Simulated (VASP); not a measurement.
# Be3Tl (P6_3/mmc) in VASP: single point with PBEsol

Aim: the single point of Be3Tl with PBEsol.

Everything below comes from runs of VASP 6.6.1. Logs are shortened: lines on timing, memory, paths and dates and some standing lists are left out, and cuts for length are marked.

### Step 1. The cell of the first run

The structure is hexagonal, space group P6_3/mmc (No. 194). The conventional cell has a = 5.963 Å, b = 5.963 Å, c = 4.502 Å, α = 90.00°, β = 90.00°, γ = 120.00°. Be (site symmetry mm2) is surrounded by 4 Tl at 2.77 to 2.98 Å and 8 Be at 2.81 to 3.15 Å. Tl (site symmetry -6m2) is surrounded by 12 Be at 2.77 to 2.98 Å.

The cell comes from a database or a generator and needn't be the stable form of this composition.

### Step 2. Single point, PBEsol (Ca replaced by Be, lengths x 0.786, strained and moved within the space group)

File INCAR:

```
  PREC = Accurate
  ENCUT = 520
  EDIFF = 1E-6
  ISMEAR = 0
  SIGMA = 0.1
  LREAL = F
  LASPH = T
  NELM = 100
  ALGO = Normal
  ISIF = 2
  LWAVE = F
  LCHARG = F
  GGA = PS
  NBANDS = 29
```

File KPOINTS:

```
Automatic mesh
0
Gamma
  9 9 8
```

File POSCAR:

```
Be3Tl
1.0
    5.9631162079      0.0000000000      0.0000000000
   -2.9815581040      5.1642101218      0.0000000000
    0.0000000000      0.0000000000      4.5021033125
Be Tl
6 2
Direct
    0.1763273550      0.3526547100      0.2500000000
    0.6473452900      0.8236726450      0.2500000000
    0.1763273550      0.8236726450      0.2500000000
    0.8236726450      0.6473452900      0.7500000000
    0.3526547100      0.1763273550      0.7500000000
    0.8236726450      0.1763273550      0.7500000000
    0.3333333333      0.6666666667      0.7500000000
    0.6666666667      0.3333333333      0.2500000000
```

Potentials or basis: VASP PAW PBE potentials, release 64 (Be, Tl_d).

The run is started by

```
> cat potpaw_PBE.64/Be/POTCAR potpaw_PBE.64/Tl_d/POTCAR > POTCAR
> mpirun -np 1 vasp_std > vasp.out
```

OUTCAR:

```text
PREC = Accurate
   ENCUT = 520
   EDIFF = 1E-6
   ISMEAR = 0
   LREAL = F
   LASPH = T
   NELM = 100
   ISIF = 2
   GGA = PS

 ion  position               nearest neighbor table
   1  0.176  0.353  0.250-   7 2.77   7 2.77   8 2.98   8 2.98
   2  0.647  0.824  0.250-   7 2.77   7 2.77   8 2.98   8 2.98
   3  0.176  0.824  0.250-   7 2.77   7 2.77   8 2.98   8 2.98
   4  0.824  0.647  0.750-   8 2.77   8 2.77   7 2.98   7 2.98
   5  0.353  0.176  0.750-   8 2.77   8 2.77   7 2.98   7 2.98
   6  0.824  0.176  0.750-   8 2.77   8 2.77   7 2.98   7 2.98
   7  0.333  0.667  0.750-   3 2.77   3 2.77   2 2.77   2 2.77   1 2.77   1 2.77   4 2.98   5 2.98
                             6 2.98   6 2.98   4 2.98   5 2.98   8 4.11   8 4.11   8 4.11   8 4.11
   8  0.667  0.333  0.250-   6 2.77   6 2.77   5 2.77   5 2.77   4 2.77   4 2.77   1 2.98   2 2.98
                             3 2.98   3 2.98   1 2.98   2 2.98   7 4.11   7 4.11   7 4.11   7 4.11

  LATTYP: Found a hexagonal cell.
 ALAT       =     5.9631162079
 C/A-ratio  =     0.7549917116

  Lattice vectors:

 A1 = (   5.9631162079,   0.0000000000,   0.0000000000)
 A2 = (  -2.9815581040,   5.1642101218,   0.0000000000)
 A3 = (   0.0000000000,   0.0000000000,   4.5021033125)

Analysis of symmetry for initial positions (statically):
=====================================================================
 Subroutine PRICEL returns:
 Original cell was already a primitive cell.

 Routine SETGRP: Setting up the symmetry group for a
 hexagonal supercell.

 Subroutine GETGRP returns: Found 24 space group operations
 (whereof 12 operations were pure point group operations)
 out of a pool of 24 trial point group operations.

The static configuration has the point symmetry D_3d.
 The point group associated with its full space group is D_6h.

Analysis of symmetry for dynamics (positions and initial velocities):
=====================================================================
 Subroutine PRICEL returns:
 Original cell was already a primitive cell.

 Routine SETGRP: Setting up the symmetry group for a
 hexagonal supercell.

 Subroutine GETGRP returns: Found 24 space group operations
 (whereof 12 operations were pure point group operations)
 out of a pool of 24 trial point group operations.

The dynamic configuration has the point symmetry D_3d.
 The point group associated with its full space group is D_6h.

 Subroutine INISYM returns: Found 24 space group operations
 (whereof 12 operations are pure point group operations),
 and found     1 'primitive' translations

----------------------------------------------------------------------------------------

                                     Primitive cell

  volume of cell :     138.6413

  direct lattice vectors                    reciprocal lattice vectors
     5.963116208  0.000000000  0.000000000     0.167697554  0.096820228  0.000000000
    -2.981558104  5.164210122  0.000000000     0.000000000  0.193640455  0.000000000
     0.000000000  0.000000000  4.502103313     0.000000000  0.000000000  0.222118403

  length of vectors
     5.963116208  5.963116208  4.502103313     0.193640455  0.193640455  0.222118403

  position of ions in fractional coordinates (direct lattice)
     0.176327355  0.352654710  0.250000000
     0.647345290  0.823672645  0.250000000
     0.176327355  0.823672645  0.250000000
     0.823672645  0.647345290  0.750000000
     0.352654710  0.176327355  0.750000000
     0.823672645  0.176327355  0.750000000
     0.333333333  0.666666667  0.750000000
     0.666666667  0.333333333  0.250000000

  ion indices of the primitive-cell ions
   primitive index   ion index
                 1           1
                 2           2
                 3           3
                 4           4
                 5           5
                 6           6
                 7           7
                 8           8

----------------------------------------------------------------------------------------

 KPOINTS: Automatic mesh

Automatic generation of k-mesh.
 Grid dimensions read from file:
 generate k-points for:    9    9    8

 Generating k-lattice:

  Cartesian coordinates                     Fractional coordinates (reciprocal lattice)
     0.018633062  0.010757803  0.000000000     0.111111111  0.000000000  0.000000000
     0.000000000  0.021515606  0.000000000     0.000000000  0.111111111  0.000000000
     0.000000000  0.000000000  0.027764800     0.000000000  0.000000000  0.125000000

  Length of vectors
     0.021515606  0.021515606  0.027764800

  Shift w.r.t. Gamma in fractional coordinates (k-lattice)
     0.000000000  0.000000000  0.000000000

 Subroutine IBZKPT returns following result:
 ===========================================

 Found     60 irreducible k-points:

 Following reciprocal coordinates:
            Coordinates               Weight
  0.000000  0.000000  0.000000      1.000000
  0.111111 -0.000000  0.000000      6.000000
  0.222222  0.000000  0.000000      6.000000
  0.333333 -0.000000  0.000000      6.000000
  0.444444  0.000000  0.000000      6.000000
  0.111111  0.111111  0.000000      6.000000
[... 16 lines left out ...]
  0.333333  0.222222  0.125000     24.000000
  0.333333  0.333333  0.125000      4.000000
 [... further k-points ...]
   k-points           NKPTS =     60   k-points in BZ     NKDIM =     60   number of bands    NBANDS=     29
   number of dos      NEDOS =    301   number of ions     NIONS =      8
   total plane-waves  NPLWV =  82944
   dimension x,y,z NGX =    48 NGY =   48 NGZ =   36
   dimension x,y,z NGXF=    96 NGYF=   96 NGZF=   72
   ions per type =               6   2
   NGX,Y,Z   is equivalent  to a cutoff of  13.38, 13.38, 13.29 a.u.
   NGXF,Y,Z  is equivalent  to a cutoff of  26.76, 26.76, 26.59 a.u.
 SYSTEM =  unknown system
   PREC   = accura    normal or accurate (medium, high low for compatibility)
   ISTART =      0    job   : 0-new  1-cont  2-samecut
   ICHARG =      2    charge: 1-file 2-atom 10-const
   ISPIN  =      1    spin polarized calculation?
   LNONCOLLINEAR =      F non collinear calculations
   LSORBIT =      F    spin-orbit coupling
   LASPH  =      T    aspherical Exc in radial PAW
   ENCUT  =  520.0 eV  38.22 Ry    6.18 a.u.  11.09 11.09  8.37*2*pi/ulx,y,z
   NELM   =    100;   NELMIN=  2; NELMDL= -5     # of ELM steps
   EDIFF  = 0.1E-05   stopping-criterion for ELM
   LREAL  =      F    real-space projection
   EDIFFG = 0.1E-04   stopping-criterion for IOM
   NSW    =      0    number of steps for IOM
   IBRION =     -1    ionic relax: 0-MD 1-quasi-New 2-CG
   NFREE  =      0    steps in history (QN), initial steepest desc. (CG)
   ISIF   =      2    stress and relaxation
   ISYM   =      2    0-nonsym 1-usesym 2-fastsym
   POTIM  = 0.5000    time-step for ionic-motion
   TEBEG  =    0.0;   TEEND  =   0.0 temperature during run
   PSTRESS=    0.0 pullay stress
   NELECT =      38.0000    total number of electrons
   NUPDOWN=      -1.0000    fix difference up-down
   EMIN   =  10.00;   EMAX   =-10.00  energy-range for DOS
   EFERMI =   0.00;   METHOD = LEGACY
   ISMEAR =     0;   SIGMA  =   0.10  broadening in eV -4-tet -1-fermi 0-gaus
   EFERMI_NEDOS =   21; number of points for ismear=-14 and -15
   IALGO  =     38    algorithm
   IMIX   =      4    mixing-type and parameters
     AMIX     =   0.40;   BMIX     =  1.00
     AMIX_MAG =   1.60;   BMIX_MAG =  1.00
  volume/ion in A,a.u.               =      17.33       116.95
  Fermi-wavevector in a.u.,A,eV,Ry     =   1.063421  2.009574 15.386336  1.130864
  Thomas-Fermi vector in A             =   2.198905
   LORBIT       =      0    0 simple, 1 ext, 2 COOP (PROOUT), +10 PAW based schemes
   GGA     = PS    functional components
   LHFCALC =     F    Hartree Fock is set to
   AEXX    =    0.0000 exact exchange contribution
   IVDW    =     0    specifies the selected vdW correction
   LEPSILON=     F    determine dielectric tensor
   LRPA    =     F    only Hartree local field effects (RPA)
 non-spin polarized calculation
 Gauss-broadening in eV      SIGMA  =   0.10
  energy-cutoff  :      520.00
  volume of cell :      138.64
 maximum number of plane-waves:      3765
 NGX is ok and might be reduce to    48
   NGX = 23   NGY = 23   NGZ = 17

 number of electron      38.0000011 magnetization

 Free energy of the ion-electron system (eV)
  ---------------------------------------------------
  ext. energy  EPLUGINS =         0.00000000
  ---------------------------------------------------
  free energy    TOTEN  =       -20.99094466 eV

  energy without entropy =      -20.97184714  energy(sigma->0) =      -20.98139590

 E-fermi :   4.9370     XC(G=0):  -9.5654

 val. band max:        4.9259376945   @ k =   0.3333   0.1111   0.2500
 cond. band min:       4.9379388191   @ k =   0.1111  -0.0000   0.5000
 fundamental gap:      0.0120011245
 Fermi energy:         4.9370155232

 k-point     1 :       0.0000    0.0000    0.0000
  band No.  band energies     occupation
      1      -6.9995      2.00000
      2      -6.8681      2.00000
      3      -6.8681      2.00000
      4      -6.8501      2.00000
      5      -6.7866      2.00000
      6      -6.7866      2.00000
[... 21 lines left out ...]
     28       9.0478      0.00000
     29       9.0478      0.00000

 k-point     2 :       0.1111   -0.0000    0.0000
  band No.  band energies     occupation
      1      -6.9965      2.00000
      2      -6.8711      2.00000
      3      -6.8670      2.00000
      4      -6.8579      2.00000
      5      -6.7974      2.00000
      6      -6.7972      2.00000
[... 21 lines left out ...]
     28       9.1731      0.00000
     29       9.4192      0.00000

 k-point     3 :       0.2222    0.0000    0.0000
  band No.  band energies     occupation
      1      -6.9882      2.00000
      2      -6.8782      2.00000
      3      -6.8762      2.00000
      4      -6.8641      2.00000
      5      -6.8098      2.00000
      6      -6.8096      2.00000
[... 638 lines left out ...]
      5      -6.8398      2.00000
      6      -6.8097      2.00000
[... 21 lines left out ...]
     28       8.6337      0.00000
     29       8.7397      0.00000

 k-point    24 :       0.3333    0.3333    0.1250
  band No.  band energies     occupation
      1      -6.9180      2.00000
      2      -6.9180      2.00000
      3      -6.9037      2.00000
      4      -6.8549      2.00000
      5      -6.8240      2.00000
      6      -6.8240      2.00000
[... 21 lines left out ...]
     28       8.2126      0.00000
     29       8.2126      0.00000

 [... further k-points ...]
[... 5 lines left out ...]
  --------------------------------------------------------------------------------------
  -------------------------------------------------------------------------------------
  Total      -11.2655849    -11.2655849    -11.0788418      0.0000000     -0.0000000     -0.0000000
  in kB     -130.1882216   -130.1882216   -128.0301660      0.0000000     -0.0000000     -0.0000000
  external PRESSURE =    -129.4688697 kB  Pullay stress =       0.0000000 kB

 VOLUME and BASIS-vectors are now :
 -----------------------------------------------------------------------------
  energy-cutoff  :      520.00
  volume of cell :      138.64
      direct lattice vectors                 reciprocal lattice vectors
     5.963116208  0.000000000  0.000000000     0.167697554  0.096820228  0.000000000
    -2.981558104  5.164210122  0.000000000     0.000000000  0.193640455  0.000000000
     0.000000000  0.000000000  4.502103313     0.000000000  0.000000000  0.222118403

 POSITION                                       TOTAL-FORCE (eV/Angst)
 -----------------------------------------------------------------------------------
     -0.00000      1.82118      1.12553         0.000000     -0.416420      0.000000
      1.40437      4.25362      1.12553         0.360630      0.208210      0.000000
     -1.40437      4.25362      1.12553        -0.360630      0.208210      0.000000
      2.98156      3.34303      3.37658        -0.000000      0.416420      0.000000
      1.57719      0.91059      3.37658        -0.360630     -0.208210      0.000000
      4.38593      0.91059      3.37658         0.360630     -0.208210      0.000000
     -0.00000      3.44281      3.37658        -0.000000      0.000000      0.000000
      2.98156      1.72140      1.12553        -0.000000     -0.000000      0.000000
 -----------------------------------------------------------------------------------
    total drift:                               -0.000000      0.000000     -0.000000

  FREE ENERGIE OF THE ION-ELECTRON SYSTEM (eV)
  ---------------------------------------------------
  free  energy   TOTEN  =       -20.9909446572 eV

  energy  without entropy=      -20.9718471431  energy(sigma->0) =      -20.98139590
```

It took 78 s on 1 thread of Intel Xeon 6975P-C (Granite Rapids), shared host; peak memory 0.39 GiB.

Results:

```yaml
Free_energy: -20.9909 eV
Pressure: -12.9 GPa
Largest_force: 0.416 eV/Å
Band_gap_on_the_k_mesh: none (metal or under the smearing width)
```

Forces on the atoms (eV/Å):
```
Be   0.000 -0.416  0.000
Be   0.361  0.208  0.000
Be  -0.361  0.208  0.000
Be   0.000  0.416  0.000
Be  -0.361 -0.208  0.000
Be   0.361 -0.208  0.000
Tl   0.000  0.000  0.000
Tl   0.000  0.000  0.000
```

Stress tensor (GPa, compression positive):
```
-13.02   0.00   0.00
  0.00 -13.02   0.00
  0.00   0.00 -12.80
```

Levels at points of the mesh, in eV from the Fermi level:
| k point | band 15 | band 16 | band 17 | band 18 | band 19 | band 20 | band 21 | band 22 | band 23 | band 24 |
| --- | --- | --- | --- | --- | --- | --- | --- | --- | --- | --- |
| (0.00, 0.00, 0.00) | -3.23 | -2.98 | -2.88 | -2.88 | -0.98 | 1.59 | 1.97 | 1.97 | 2.35 | 2.35 |
| (0.00, 0.00, 0.50) | -2.67 | -2.67 | -2.67 | -2.67 | -1.53 | -1.53 | -0.42 | -0.42 | -0.42 | -0.42 |

Caveat: the PAW data sets were made with another functional, which shifts forces and pressure a little. Spin-orbit coupling is left out, which matters for the levels of Tl.
